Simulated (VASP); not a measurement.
# Relaxed cell of Te2Pd (Merenskyite): a test of cutoff and mesh, part 2 of 2

How far does the relaxed cell of Te2Pd (Merenskyite) depend on cutoff and k mesh? The starting structure is a measured crystal structure from the Crystallography Open Database.

VASP 6.6.1.

Results so far: reference 23.81 Å³ an atom; a cutoff of 250 eV 23.62 Å³ an atom; a 4×4×3 mesh 24.40 Å³ an atom.

The database entry behind the starting cell has ideal inner coordinates that were not refined, so it need not match the best structure at ambient conditions.

## (5) Relaxation with a cutoff of 430 eV (continued)

Level of this step: PBEsol; plane waves and PAW (Te, Pd) (VASP).

From OUTCAR (step 5):

```text
  Total        0.0285628      0.0285628      0.0236102     -0.0000000     -0.0000000      0.0000000
  in kB        0.6408391      0.6408391      0.5297218     -0.0000000     -0.0000000      0.0000000
  external PRESSURE =       0.6038000 kB  Pullay stress =       0.0000000 kB

 POSITION                                       TOTAL-FORCE (eV/Angst)
 -----------------------------------------------------------------------------------
      2.02068      1.16664      3.69724        -0.000000     -0.000000      0.009475
     -0.00000      2.33328      1.35144         0.000000      0.000000     -0.009475
      4.04136     -0.00000     -0.00000        -0.000000     -0.000000      0.000000
 -----------------------------------------------------------------------------------
    total drift:                                0.000000      0.000000     -0.000000

  FREE ENERGIE OF THE ION-ELECTRON SYSTEM (eV)
  ---------------------------------------------------
  free  energy   TOTEN  =       -14.1260636188 eV

  energy  without entropy=      -14.1252841527  energy(sigma->0) =      -14.12580380

[... 2 parts as in an earlier step ...]

[... 2 further parts left out ...]
[key lines of the parts left out:]
E-fermi :   8.4177
```

With a cutoff of 430 eV the cell ends at 23.803 Å³ an atom, -0.03 % from the reference; the bulk modulus is 67.5 GPa against 67.0 GPa.

## (6) Relaxation with a 12×12×8 mesh

Against step 2 the input has a 12×12×8 mesh.

File INCAR:

```
SYSTEM = Te2Pd
PREC = Accurate
ENCUT = 450
EDIFF = 1E-06
NELM = 100
ISMEAR = 1
SIGMA = 0.1
LREAL = .FALSE.
ALGO = Normal
GGA = PS
NBANDS = 17
LORBIT = 11
LWAVE = .FALSE.
LCHARG = .FALSE.
KPAR = 2
IBRION = 2
NSW = 50
ISIF = 3
EDIFFG = -0.01
```

File POSCAR:

```
Te2Pd
1.0
    4.0365000000      0.0000000000      0.0000000000
   -2.0182500000      3.4957115424      0.0000000000
    0.0000000000      0.0000000000      5.1262000000
Te Pd
2 1
Direct
    0.6666666667      0.3333333333      0.7500000000
    0.3333333333      0.6666666667      0.2500000000
    0.0000000000      0.0000000000      0.0000000000
```

File KPOINTS:

```
Automatic mesh
0
Gamma
12 12 8
0 0 0
```

PAW data sets: Te and Pd (PBE family, release 64).

Started as:

```console
$ mpirun -np 2 vasp_std
```

The program printed:

```text
[... set-up lines as in an earlier step ...]
 entering main loop
       N       E                     dE             d eps       ncg     rms          rms(c)
DAV:   1     0.971782973728E+02    0.97178E+02   -0.84419E+03  4454   0.972E+02
DAV:   2    -0.104717838094E+02   -0.10765E+03   -0.10481E+03  5560   0.199E+02
DAV:   3    -0.143531463233E+02   -0.38814E+01   -0.38519E+01  5389   0.391E+01
DAV:   4    -0.144076988684E+02   -0.54553E-01   -0.54514E-01  6070   0.483E+00
[...]
DAV:  11    -0.140633256615E+02    0.25382E-04   -0.20030E-04  4914   0.969E-02    0.273E-02
DAV:  12    -0.140633265658E+02   -0.90427E-06   -0.11708E-05  5648   0.228E-02    0.218E-02
DAV:  13    -0.140633269749E+02   -0.40915E-06   -0.19718E-06  3610   0.108E-02
   1 F= -.14063327E+02 E0= -.14062989E+02  d E =-.140633E+02
[... from here on, the cycles between the ionic steps are left out ...]
   2 F= -.14068247E+02 E0= -.14068066E+02  d E =-.491984E-02
   3 F= -.14091193E+02 E0= -.14090943E+02  d E =-.278657E-01
   4 F= -.14107036E+02 E0= -.14107003E+02  d E =-.158434E-01
   5 F= -.14123390E+02 E0= -.14123302E+02  d E =-.321977E-01
   6 F= -.14123779E+02 E0= -.14123793E+02  d E =-.325858E-01
   7 F= -.14124111E+02 E0= -.14124078E+02  d E =-.332802E-03
   8 F= -.14124160E+02 E0= -.14124140E+02  d E =-.381370E-03
   9 F= -.14124476E+02 E0= -.14124417E+02  d E =-.315965E-03
  10 F= -.14124460E+02 E0= -.14124394E+02  d E =-.299742E-03
  11 F= -.14124471E+02 E0= -.14124409E+02  d E =-.310708E-03
  12 F= -.14124473E+02 E0= -.14124413E+02  d E =-.312638E-03
  13 F= -.14124474E+02 E0= -.14124415E+02  d E =-.313681E-03
  14 F= -.14124488E+02 E0= -.14124440E+02  d E =-.140724E-04
  15 F= -.14124487E+02 E0= -.14124440E+02  d E =-.139127E-04
  16 F= -.14124499E+02 E0= -.14124458E+02  d E =-.110334E-04
 trial-energy change:   -0.000011  1 .order   -0.000010   -0.000012   -0.000008
 step:   1.1166(harm=  1.1166)  dis= 0.00159  next Energy=   -14.124505 (dE=-0.179E-04)
 reached required accuracy - stopping structural energy minimisation
```

It took 18 min on 2 MPI ranks of AMD EPYC 7R43, shared host; peak memory 0.49 GiB.

From OUTCAR (step 6):

```text
  Total       -0.0143307     -0.0143307     -0.0197164      0.0000000      0.0000000      0.0000000
  in kB       -0.3207874     -0.3207874     -0.4413428      0.0000000      0.0000000      0.0000000
  external PRESSURE =      -0.3609725 kB  Pullay stress =       0.0000000 kB

 POSITION                                       TOTAL-FORCE (eV/Angst)
 -----------------------------------------------------------------------------------
      2.02000      1.16625      3.70831        -0.000000      0.000000      0.008045
     -0.00000      2.33249      1.35539         0.000000     -0.000000     -0.008045
      0.00000      0.00000      0.00000         0.000000     -0.000000     -0.000000
 -----------------------------------------------------------------------------------
    total drift:                               -0.000000      0.000000      0.000000

  FREE ENERGIE OF THE ION-ELECTRON SYSTEM (eV)
  ---------------------------------------------------
  free  energy   TOTEN  =       -14.1244985049 eV

  energy  without entropy=      -14.1243765630  energy(sigma->0) =      -14.12445786

[... 1 part as in an earlier step ...]

[... 3 further parts left out ...]
[key lines of the parts left out:]
E-fermi :   8.3806
```

With a 12×12×8 mesh the cell ends at 23.858 Å³ an atom, +0.20 % from the reference; the bulk modulus is 69.7 GPa against 67.0 GPa.

## (7) All runs side by side

```
               run  volume (Å³/atom)  change (%)  bulk modulus (GPa)  pressure left (GPa)  core minutes
         reference            23.811           -                67.0                 0.06          11.7
a cutoff of 250 eV             23.62        -0.8                72.8                 0.01          5.64
      a 4×4×3 mesh            24.403        2.48                62.0                -0.02          2.37
a cutoff of 430 eV            23.803       -0.03                67.5                 0.06          12.2
    a 12×12×8 mesh            23.858         0.2                69.7                -0.04          35.0
```

Core minutes are wall time times ranks, summed over the relaxations behind a row (those for a bulk modulus apart), on shared hosts.

## (8) Summary of results

```yaml
volume_of_the_reference: 23.81 Å³/atom
volume_against_the_reference_a_cutoff_of_250_ev: -0.80 %
volume_against_the_reference_a_4x4x3_mesh: +2.48 %
volume_against_the_reference_a_cutoff_of_430_ev: -0.03 %
volume_against_the_reference_a_12x12x8_mesh: +0.20 %
```

In words: The volume moves most with a 4×4×3 mesh: +2.48 % against the reference (450 eV, 8×8×6 mesh). On finer settings it changes by +0.20 % with a 12×12×8 mesh. The relaxations stop with up to 0.06 GPa left, which at the bulk modulus found here is 0.09 % of the volume, and more along a soft axis. A cell that shrinks at the lower cutoff is the usual mark of Pulay stress, the error that a plane-wave basis makes when it is kept while the volume changes. The bulk modulus is more sensitive: it changes by +8.7 % with a cutoff of 250 eV. Further runs on this material are not shown.

[Lines on the potential files, build, host, timing and source positions are cut from VASP's logs without a mark.]

[Logs are printed without paths, hosts, clocks, repeated set-up lines and the standing remarks that a program may print on its own settings, such as how far it seeks lower states.]

[Hosts, paths, dates, database ids (printed as entryN), source tags and the programs' standing remarks are cut or masked in the printed files.]
